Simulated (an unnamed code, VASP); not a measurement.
# CoSn: VASP beside the unnamed code, part 2 of 2

Aim: how closely do two programs agree when they are given the same cell, functional and k mesh? The structure shown comes from an earlier run, which isn't shown and may have moved the atoms alone.

VASP 6.6.1 and the unnamed code.

So far: Starting point; the unnamed code: elastic constants, LDA.

**3. VASP: elastic constants, LDA**

Level of this step: LDA, no spin polarisation; plane waves and PAW (Co, Sn_d) (VASP).

The same cell, functional (in two slightly different forms), mesh and smearing now go to VASP, with its own data sets.

Lines of VASP's logs that name or quote its potential files are left out.

Contents of INCAR:

```
SYSTEM = CoSn
PREC = Accurate
ENCUT = 600
EDIFF = 1E-08
NELM = 120
ISMEAR = 0
SIGMA = 0.1
LREAL = .FALSE.
ALGO = Normal
GGA = PW92
NBANDS = 42
LASPH = .TRUE.
LORBIT = 11
LWAVE = .FALSE.
LCHARG = .FALSE.
ISIF = 3
IBRION = 6
NFREE = 2
POTIM = 0.015
NSW = 1
GGA_COMPAT = .FALSE.
KPAR = 2
```

Contents of POSCAR:

```
CoSn
1.0
    5.1794816133      0.0000000000      0.0000000000
   -2.5897408067      4.4855626556      0.0000000000
    0.0000000000      0.0000000000      4.1148768489
Co Sn
3 3
Direct
    0.0000000000      0.5000000000      0.0000000000
    0.5000000000      0.5000000000      0.0000000000
    0.5000000000      0.0000000000      0.0000000000
    0.6666666667      0.3333333333      0.5000000000
    0.3333333333      0.6666666667      0.5000000000
    0.0000000000      0.0000000000      0.0000000000
```

Contents of KPOINTS:

```
Automatic mesh
0
Gamma
6 6 4
0 0 0
```

Potentials, in the order of the species: Co and Sn_d (LDA family, release 64).

Started as:

```bash
> mpirun -np 2 vasp_std
```

Numbers of over 12 decimals in the logs are rounded to 6 here.

The program printed:

```text
[banner, memory and clock lines left out]
running    2 mpi-ranks, on    1 nodes
 distrk:  each k-point on    1 cores,    2 groups
 distr:  one band on    1 cores,    1 groups

 POSCAR found type information on POSCAR CoSn
 POSCAR found :  2 types and       6 ions
|                                                                             |
|               ----> ADVICE to this user running VASP <----                  |
|                                                                             |
|     You enforced a specific xc type in the INCAR file but a different       |
|     [... a line on the potential file left out ...]
|     I HOPE YOU KNOW WHAT YOU ARE DOING!                                     |
|                                                                             |

 LDA part: xc-table for (Slater(with rela. corr.)+PW92), standard interpolation
 POSCAR, INCAR and KPOINTS ok, starting setup
 FFT: planning ... GRIDC
 FFT: planning ... GRID_SOFT
 FFT: planning ... GRID
 WAVECAR not read
 entering main loop
       N       E                     dE             d eps       ncg     rms          rms(c)
DAV:   1     0.731921711459E+03    0.73192E+03   -0.34534E+04  1764   0.289E+03
DAV:   2     0.759478908978E+02   -0.65597E+03   -0.63972E+03  1764   0.676E+02
DAV:   3    -0.355754295863E+02   -0.11152E+03   -0.10885E+03  1796   0.251E+02
DAV:   4    -0.416683039310E+02   -0.60929E+01   -0.60255E+01  2088   0.646E+01
DAV:   5    -0.418606572012E+02   -0.19235E+00   -0.19221E+00  2402   0.105E+01    0.153E+01
DAV:   6    -0.424311031045E+02   -0.57045E+00   -0.26505E+01  2088   0.510E+01    0.135E+01
DAV:   7    -0.393846273857E+02    0.30465E+01   -0.13835E+01  2056   0.395E+01    0.560E+00
DAV:   8    -0.391204375369E+02    0.26419E+00   -0.15235E+00  2014   0.895E+00    0.123E+00
DAV:   9    -0.391015037415E+02    0.18934E-01   -0.13678E-01  2216   0.399E+00    0.421E-01
DAV:  10    -0.391003511325E+02    0.11526E-02   -0.12783E-02  1970   0.976E-01    0.266E-01
DAV:  11    -0.390989456829E+02    0.14054E-02   -0.12791E-03  2660   0.376E-01    0.820E-02
DAV:  12    -0.390988951352E+02    0.50548E-04   -0.23920E-04  2026   0.130E-01    0.257E-02
DAV:  13    -0.390988965614E+02   -0.14262E-05   -0.26137E-05  2040   0.539E-02    0.577E-03
DAV:  14    -0.390988965557E+02    0.56707E-08   -0.16568E-06  2354   0.128E-02    0.338E-03
DAV:  15    -0.390988964467E+02    0.10902E-06   -0.38770E-07  2140   0.646E-03    0.628E-04
DAV:  16    -0.390988964520E+02   -0.53442E-08   -0.67595E-08  1902   0.221E-03
   1 F= -.39098896E+02 E0= -.39091886E+02  d E =-.140214E-01
[... from here on, the cycles between the ionic steps are left out ...]
   2 F= -.39080981E+02 E0= -.39074104E+02  d E =-.137540E-01
  18 F= -.39097909E+02 E0= -.39090908E+02  d E =-.140019E-01
  19 F= -.39097909E+02 E0= -.39090908E+02  d E =-.140019E-01
  20 F= -.39097113E+02 E0= -.39090103E+02  d E =-.140201E-01
  21 F= -.39097113E+02 E0= -.39090103E+02  d E =-.140203E-01
  22 F= -.39097807E+02 E0= -.39090793E+02  d E =-.140283E-01
  23 F= -.39097807E+02 E0= -.39090793E+02  d E =-.140283E-01
  24 F= -.39098454E+02 E0= -.39091446E+02  d E =-.140161E-01
 Finite differences progress:
  Degree of freedom:  12/ 12
  Displacement:        1/  2
  Total:              23/ 24
 bond charge predicted
       N       E                     dE             d eps       ncg     rms          rms(c)
DAV:   1    -0.390849337737E+02    0.13520E-01   -0.44340E+00  2058   0.761E+00    0.372E-01
DAV:   2    -0.390982863345E+02   -0.13353E-01   -0.13410E-01  2180   0.217E+00    0.114E-01
DAV:   3    -0.390984467776E+02   -0.16044E-03   -0.21501E-03  2364   0.444E-01    0.105E-01
DAV:   4    -0.390984643193E+02   -0.17542E-04   -0.22498E-04  2226   0.141E-01    0.898E-02
DAV:   5    -0.390984565735E+02    0.77458E-05   -0.30210E-05  2356   0.746E-02    0.600E-02
DAV:   6    -0.390984539134E+02    0.26601E-05   -0.11648E-05  1994   0.701E-02    0.393E-03
DAV:   7    -0.390984540847E+02   -0.17123E-06   -0.38219E-06  2394   0.258E-02    0.390E-03
DAV:   8    -0.390984540791E+02    0.55425E-08   -0.11676E-06  1938   0.837E-03    0.889E-04
DAV:   9    -0.390984540791E+02    0.90949E-11   -0.61744E-08  1912   0.281E-03
  25 F= -.39098454E+02 E0= -.39091446E+02  d E =-.140160E-01
 Finite differences progress:
  Degree of freedom:  12/ 12
  Displacement:        2/  2
  Total:              24/ 24
```

From OUTCAR (step 3):

```text
ion  position               nearest neighbor table
   1  0.000  0.500  0.000-   4 2.54   5 2.54   4 2.54   5 2.54   2 2.59   2 2.59   3 2.59   3 2.59
                             6 2.59   6 2.59
   2  0.500  0.500  0.000-   4 2.54   5 2.54   4 2.54   5 2.54   1 2.59   1 2.59   6 2.59   6 2.59
                             3 2.59   3 2.59
   3  0.500  0.000  0.000-   4 2.54   5 2.54   4 2.54   5 2.54   6 2.59   6 2.59   1 2.59   1 2.59
                             2 2.59   2 2.59
   4  0.667  0.333  0.500-   1 2.54   1 2.54   3 2.54   3 2.54   2 2.54   2 2.54   5 2.99   5 2.99
                             5 2.99   6 3.63   6 3.63   6 3.63   6 3.63   6 3.63   6 3.63
   5  0.333  0.667  0.500-   1 2.54   1 2.54   3 2.54   3 2.54   2 2.54   2 2.54   4 2.99   4 2.99
                             4 2.99   6 3.63   6 3.63   6 3.63   6 3.63   6 3.63   6 3.63
   6  0.000  0.000  0.000-   3 2.59   3 2.59   2 2.59   2 2.59   1 2.59   1 2.59   5 3.63   4 3.63
                             5 3.63   4 3.63   4 3.63   5 3.63   5 3.63   4 3.63   5 3.63   5 3.63

  LATTYP: Found a hexagonal cell.
 ALAT       =     5.1794816133
 C/A-ratio  =     0.7944572751

 Subroutine GETGRP returns: Found 24 space group operations
 (whereof 24 operations were pure point group operations)

The static configuration has the point symmetry D_6h.

 Found     21 irreducible k-points:

   k-points           NKPTS =     21   k-points in BZ     NKDIM =     21   number of bands    NBANDS=     42

   dimension x,y,z NGX =    42 NGY =   42 NGZ =   36
   dimension x,y,z NGXF=    84 NGYF=   84 NGZF=   72

   ENCUT  =  600.0 eV  44.10 Ry    6.64 a.u.  10.34 10.34  8.22*2*pi/ulx,y,z

   NELECT =      69.0000    total number of electrons

 k-points in reciprocal lattice and weights: Automatic mesh
   0.00000000  0.00000000  0.00000000       0.007
   0.16666667  0.00000000  0.00000000       0.042
   0.33333333  0.00000000  0.00000000       0.042
   0.50000000  0.00000000  0.00000000       0.021
   0.16666667  0.16666667  0.00000000       0.042
   0.33333333  0.16666667  0.00000000       0.083
   0.33333333  0.33333333  0.00000000       0.014
   0.00000000  0.00000000  0.25000000       0.014
   0.16666667  0.00000000  0.25000000       0.083
[...]
0.33333333  0.16666667  0.50000000       0.083
   0.33333333  0.33333333  0.50000000       0.014

 average (electrostatic) potential at core
       1 -77.2257       2 -77.2257       3 -77.2257       4 -96.0177       5 -96.0177
       6 -96.0310

 E-fermi :  10.6269

 k-point     1 :       0.0000    0.0000    0.0000
  band No.  band energies     occupation
    ...
     30       9.9927      2.00000
     31      10.0245      2.00000
     32      10.0245      2.00000
     33      10.0376      2.00000
     34      10.0376      2.00000
     35      11.0038      0.00000
     36      11.2091      0.00000
     37      11.9475      0.00000
     38      11.9475      0.00000
     39      13.6591      0.00000
    ...

 k-point     2 :       0.1667    0.0000    0.0000
  band No.  band energies     occupation
    ...
     30       9.9116      2.00000
     31      10.0137      2.00000
     32      10.0292      2.00000
     33      10.1145      2.00000
     34      10.2504      2.00000
     35      11.0221      0.00000
     36      11.5692      0.00000
     37      12.0931      0.00000
     38      12.3585      0.00000
     39      13.8578      0.00000
    ...

 k-point     3 :       0.3333    0.0000    0.0000
  band No.  band energies     occupation
    ...
     29       9.0502      2.00000
     30       9.6829      2.00000
     31       9.8963      2.00000
     32      10.0263      2.00000
     33      10.1126      2.00000
     34      10.8899      0.00020
     35      11.1691      0.00000
     36      11.9787      0.00000
     37      12.8288      0.00000
     38      13.4009      0.00000
    ...

 Eigenvectors and eigenvalues of the dynamical matrix
 ----------------------------------------------------

   1 f  =    8.447830 THz    53.079284 2PiTHz  281.789289 cm-1    34.937403 meV
             X         Y         Z           dx          dy          dz
     -1.294870  2.242781  0.000000    -0.000000    0.000000   -0.436434
      1.294870  2.242781  0.000000     0.000000   -0.000000   -0.436434
      2.589741  0.000000  0.000000    -0.000000    0.000000   -0.436434
      2.589741  1.495188  2.057438    -0.000000    0.000000    0.462906
     -0.000000  2.990375  2.057438    -0.000000    0.000000    0.462906
      0.000000  0.000000  0.000000     0.000000    0.000000   -0.003389

   2 f  =    7.973521 THz    50.099110 2PiTHz  265.968034 cm-1    32.975819 meV
             X         Y         Z           dx          dy          dz
     -1.294870  2.242781  0.000000    -0.500000   -0.288675    0.000000
      1.294870  2.242781  0.000000     0.500000   -0.288675   -0.000000
      2.589741  0.000000  0.000000    -0.000000    0.577350    0.000000
      2.589741  1.495188  2.057438    -0.000000   -0.000000    0.000000
     -0.000000  2.990375  2.057438    -0.000000   -0.000000   -0.000000
      0.000000  0.000000  0.000000     0.000000    0.000000    0.000000

   3 f  =    7.768127 THz    48.808582 2PiTHz  259.116829 cm-1    32.126378 meV
             X         Y         Z           dx          dy          dz
     -1.294870  2.242781  0.000000     0.335026   -0.461191   -0.000000
      1.294870  2.242781  0.000000    -0.516991   -0.096969    0.000000
      2.589741  0.000000  0.000000     0.224444    0.458788   -0.000000
      2.589741  1.495188  2.057438     0.049105   -0.114869   -0.000000
     -0.000000  2.990375  2.057438     0.049105   -0.114869    0.000000
      0.000000  0.000000  0.000000    -0.128159    0.299798   -0.000000

   4 f  =    7.768127 THz    48.808582 2PiTHz  259.116829 cm-1    32.126378 meV
             X         Y         Z           dx          dy          dz
     -1.294870  2.242781  0.000000    -0.394943   -0.306707   -0.000000
      1.294870  2.242781  0.000000    -0.030721    0.545310   -0.000000
      2.589741  0.000000  0.000000     0.525036   -0.196124    0.000000
      2.589741  1.495188  2.057438     0.114869    0.049105    0.000000
     -0.000000  2.990375  2.057438     0.114869    0.049105    0.000000
      0.000000  0.000000  0.000000    -0.299798   -0.128159    0.000000

   5 f  =    5.814301 THz    36.532333 2PiTHz  193.944218 cm-1    24.046008 meV
             X         Y         Z           dx          dy          dz
     -1.294870  2.242781  0.000000    -0.115935    0.332402    0.000000
      1.294870  2.242781  0.000000    -0.277635    0.401527   -0.000000
      2.589741  0.000000  0.000000    -0.136920    0.507000    0.000000
      2.589741  1.495188  2.057438     0.085428   -0.199834    0.000000
     -0.000000  2.990375  2.057438     0.085428   -0.199834   -0.000000
      0.000000  0.000000  0.000000     0.203305   -0.475574    0.000000

   6 f  =    5.814301 THz    36.532333 2PiTHz  193.944218 cm-1    24.046008 meV
             X         Y         Z           dx          dy          dz
     -1.294870  2.242781  0.000000     0.494885    0.237725   -0.000000
      1.294870  2.242781  0.000000     0.425759    0.076025    0.000000
      2.589741  0.000000  0.000000     0.320286    0.216740   -0.000000
      2.589741  1.495188  2.057438    -0.199834   -0.085428    0.000000
     -0.000000  2.990375  2.057438    -0.199834   -0.085428   -0.000000
      0.000000  0.000000  0.000000    -0.475574   -0.203305    0.000000

   7 f  =    5.776168 THz    36.292734 2PiTHz  192.672228 cm-1    23.888301 meV
             X         Y         Z           dx          dy          dz
     -1.294870  2.242781  0.000000    -0.000000   -0.000000    0.000000
      1.294870  2.242781  0.000000    -0.000000   -0.000000   -0.000000
      2.589741  0.000000  0.000000    -0.000000   -0.000000   -0.000000
      2.589741  1.495188  2.057438     0.000000    0.000000    0.707107
     -0.000000  2.990375  2.057438     0.000000    0.000000   -0.707107
      0.000000  0.000000  0.000000     0.000000    0.000000   -0.000000

   8 f  =    5.618011 THz    35.299001 2PiTHz  187.396660 cm-1    23.234214 meV
             X         Y         Z           dx          dy          dz
     -1.294870  2.242781  0.000000     0.000000    0.000000   -0.722636
      1.294870  2.242781  0.000000     0.000000   -0.000000    0.032156
      2.589741  0.000000  0.000000     0.000000   -0.000000    0.690480
      2.589741  1.495188  2.057438     0.000000   -0.000000    0.000000
     -0.000000  2.990375  2.057438    -0.000000    0.000000   -0.000000
      0.000000  0.000000  0.000000     0.000000    0.000000   -0.000000

   9 f  =    5.618011 THz    35.299001 2PiTHz  187.396660 cm-1    23.234214 meV
             X         Y         Z           dx          dy          dz
     -1.294870  2.242781  0.000000    -0.000000    0.000000   -0.380084
      1.294870  2.242781  0.000000    -0.000000    0.000000    0.815863
      2.589741  0.000000  0.000000    -0.000000    0.000000   -0.435779
      2.589741  1.495188  2.057438    -0.000000    0.000000    0.000000
     -0.000000  2.990375  2.057438     0.000000   -0.000000   -0.000000
      0.000000  0.000000  0.000000     0.000000   -0.000000   -0.000000

  10 f  =    5.125992 THz    32.207559 2PiTHz  170.984698 cm-1    21.199391 meV
             X         Y         Z           dx          dy          dz
     -1.294870  2.242781  0.000000    -0.000000   -0.000000    0.000000
      1.294870  2.242781  0.000000    -0.000000    0.000000    0.000000
      2.589741  0.000000  0.000000    -0.000000    0.000000   -0.000000
      2.589741  1.495188  2.057438     0.277949   -0.650188    0.000000
     -0.000000  2.990375  2.057438    -0.277949    0.650188   -0.000000
      0.000000  0.000000  0.000000     0.000000    0.000000   -0.000000

  11 f  =    5.125992 THz    32.207559 2PiTHz  170.984698 cm-1    21.199391 meV
             X         Y         Z           dx          dy          dz
     -1.294870  2.242781  0.000000     0.000000   -0.000000   -0.000000
      1.294870  2.242781  0.000000     0.000000    0.000000   -0.000000
      2.589741  0.000000  0.000000    -0.000000   -0.000000    0.000000
      2.589741  1.495188  2.057438    -0.650188   -0.277949   -0.000000
     -0.000000  2.990375  2.057438     0.650188    0.277949    0.000000
      0.000000  0.000000  0.000000    -0.000000    0.000000   -0.000000

  12 f  =    3.325441 THz    20.894363 2PiTHz  110.924775 cm-1    13.752913 meV
             X         Y         Z           dx          dy          dz
     -1.294870  2.242781  0.000000    -0.169113    0.279909    0.000000
      1.294870  2.242781  0.000000     0.136519    0.149245    0.000000
      2.589741  0.000000  0.000000    -0.129456   -0.050108    0.000000
      2.589741  1.495188  2.057438     0.182191   -0.426157    0.000000
     -0.000000  2.990375  2.057438     0.182191   -0.426157    0.000000
      0.000000  0.000000  0.000000    -0.249633    0.583907   -0.000000

  13 f  =    3.325441 THz    20.894363 2PiTHz  110.924775 cm-1    13.752913 meV
             X         Y         Z           dx          dy          dz
     -1.294870  2.242781  0.000000     0.027212    0.061080   -0.000000
      1.294870  2.242781  0.000000    -0.103453   -0.244552   -0.000000
      2.589741  0.000000  0.000000    -0.302806    0.021422   -0.000000
      2.589741  1.495188  2.057438     0.426157    0.182191   -0.000000
     -0.000000  2.990375  2.057438     0.426157    0.182191   -0.000000
      0.000000  0.000000  0.000000    -0.583907   -0.249633    0.000000
    [... 43 further lines ...]
     -0.000000  2.990375  2.057438     0.031899   -0.470469    0.000000
      0.000000  0.000000  0.000000     0.031940   -0.471072    0.000000

 ELASTIC MODULI CONTR FROM IONIC RELAXATION (kBar)
 Direction    XX          YY          ZZ          XY          YZ          ZX
 --------------------------------------------------------------------------------
 XX        -150.8807    150.8807      0.0000      0.0000      0.0000     -0.0000
 YY         150.8807   -150.8807      0.0000      0.0000      0.0000      0.0000
 ZZ           0.0000      0.0000     -0.0000     -0.0000      0.0000     -0.0000
 XY           0.0000      0.0000     -0.0000   -150.8807      0.0000     -0.0000
 YZ           0.0000      0.0000      0.0000      0.0000      0.0000      0.0000
 ZX          -0.0000      0.0000     -0.0000     -0.0000      0.0000     -0.0000
 --------------------------------------------------------------------------------

 TOTAL ELASTIC MODULI (kBar)
 Direction    XX          YY          ZZ          XY          YZ          ZX
 --------------------------------------------------------------------------------
 XX        2753.0369   1168.0350    811.9003     -0.0000     -0.0000      0.0000
 YY        1168.0350   2753.0369    811.9003     -0.0000      0.0000      0.0000
 ZZ         811.9003    811.9003   3147.4120     -0.0000     -0.0000     -0.0000
 XY          -0.0000     -0.0000     -0.0000    792.5009      0.0000      0.0000
 YZ          -0.0000      0.0000     -0.0000      0.0000    859.0927     -0.0000
 ZX          -0.0000      0.0000     -0.0000      0.0000     -0.0000    859.0924
 --------------------------------------------------------------------------------

 total charge
# of ion       s       p       d       tot
------------------------------------------
    1        0.422   0.506   7.536   8.464
    2        0.422   0.506   7.536   8.464
    3        0.422   0.506   7.536   8.464
    4        1.148   1.323  10.090  12.562
    5        1.148   1.323  10.090  12.562
    6        1.170   1.173  10.054  12.397
--------------------------------------------------
tot          4.733   5.337  52.842  62.912

[... 2 further parts left out ...]
```

CONTCAR:

```
CoSn
   1.00000000000000
     5.1794816133000001    0.0000000000000000    0.0000000000000000
    -2.5897408067000001    4.4855626555999999    0.0000000000000000
     0.0000000000000000    0.0000000000000000    4.1148768488999998
  Co              Sn
     3     3
Direct
     0.0000000000000000    0.5000000000000000    0.0000000000000000
     0.5000000000000000    0.5000000000000000    0.0000000000000000
     0.5000000000000000    0.0000000000000000    0.0000000000000000
     0.6666666667000030    0.3333333332999970    0.5000000000000000
     0.3333333332999970    0.6666666667000030    0.5000000000000000
     0.0000000000000000    0.0000000000000000   -0.0036453095805309
```

This run has no spin polarisation, so a moment on Co, if there is one, isn't seen. Its electron count is odd, so without a moment it is a metal by construction. The last energy, forces, stress and levels in OUTCAR belong to the last displaced cell, not to the cell of POSCAR.

Levels, forces or a CONTCAR printed for this step are those of its last displaced cell, not of the structure at rest.

**4. Side by side**

Known differences besides the potentials themselves: the data sets hold 93 valence electrons in the unnamed code (on its default PAW (the set named soft_2) files) and 69 in VASP; the cutoff is 420 eV in the unnamed code and 600 eV in VASP; VASP's log shows a relativistic correction to its local exchange, the unnamed code's none; VASP takes each elastic constant from one size of strain, the unnamed code from those that its log lists. Total energies have different zeros and are not compared.

Both answers:

```
 quantity  unnamed  VASP  difference
C11 (GPa)   274.9  275.3     -0.16 %
C22 (GPa)   274.9  275.3     -0.16 %
C33 (GPa)   313.9  314.7     -0.27 %
C12 (GPa)   116.4  116.8     -0.35 %
C13 (GPa)    80.0   81.2     -1.43 %
C23 (GPa)    80.0   81.2     -1.43 %
C44 (GPa)    85.7   85.9     -0.23 %
C55 (GPa)    85.7   85.9     -0.23 %
C66 (GPa)    79.2   79.2     -0.02 %
```

**5. What came out**

```yaml
difference_in_c13_elastic_constants_lda: -1.4 %
```

In words: The difference in C13 is -1.4 % (elastic constants, LDA), within the 5 % picked in this series as the mark of a large difference. The data sets hold unlike numbers of valence electrons (93 in the unnamed code and 69 in VASP), so part of the differences may come from the potentials. Such differences can come from data sets, numerical settings and the points named under the comparisons, not from the functional's error against experiment.

[Lines on the potential files, build, host, timing and source positions are cut from VASP's logs without a mark.]

[Logs are printed without paths, hosts, clocks, repeated set-up lines and the standing remarks that a program may print on its own settings, such as how far it seeks lower states.]

[Hosts, paths, dates, database ids (printed as entryN), source tags and the programs' standing remarks are cut or masked in the printed files.]

[VASP runs that did not converge can be left out without a line of their own.]
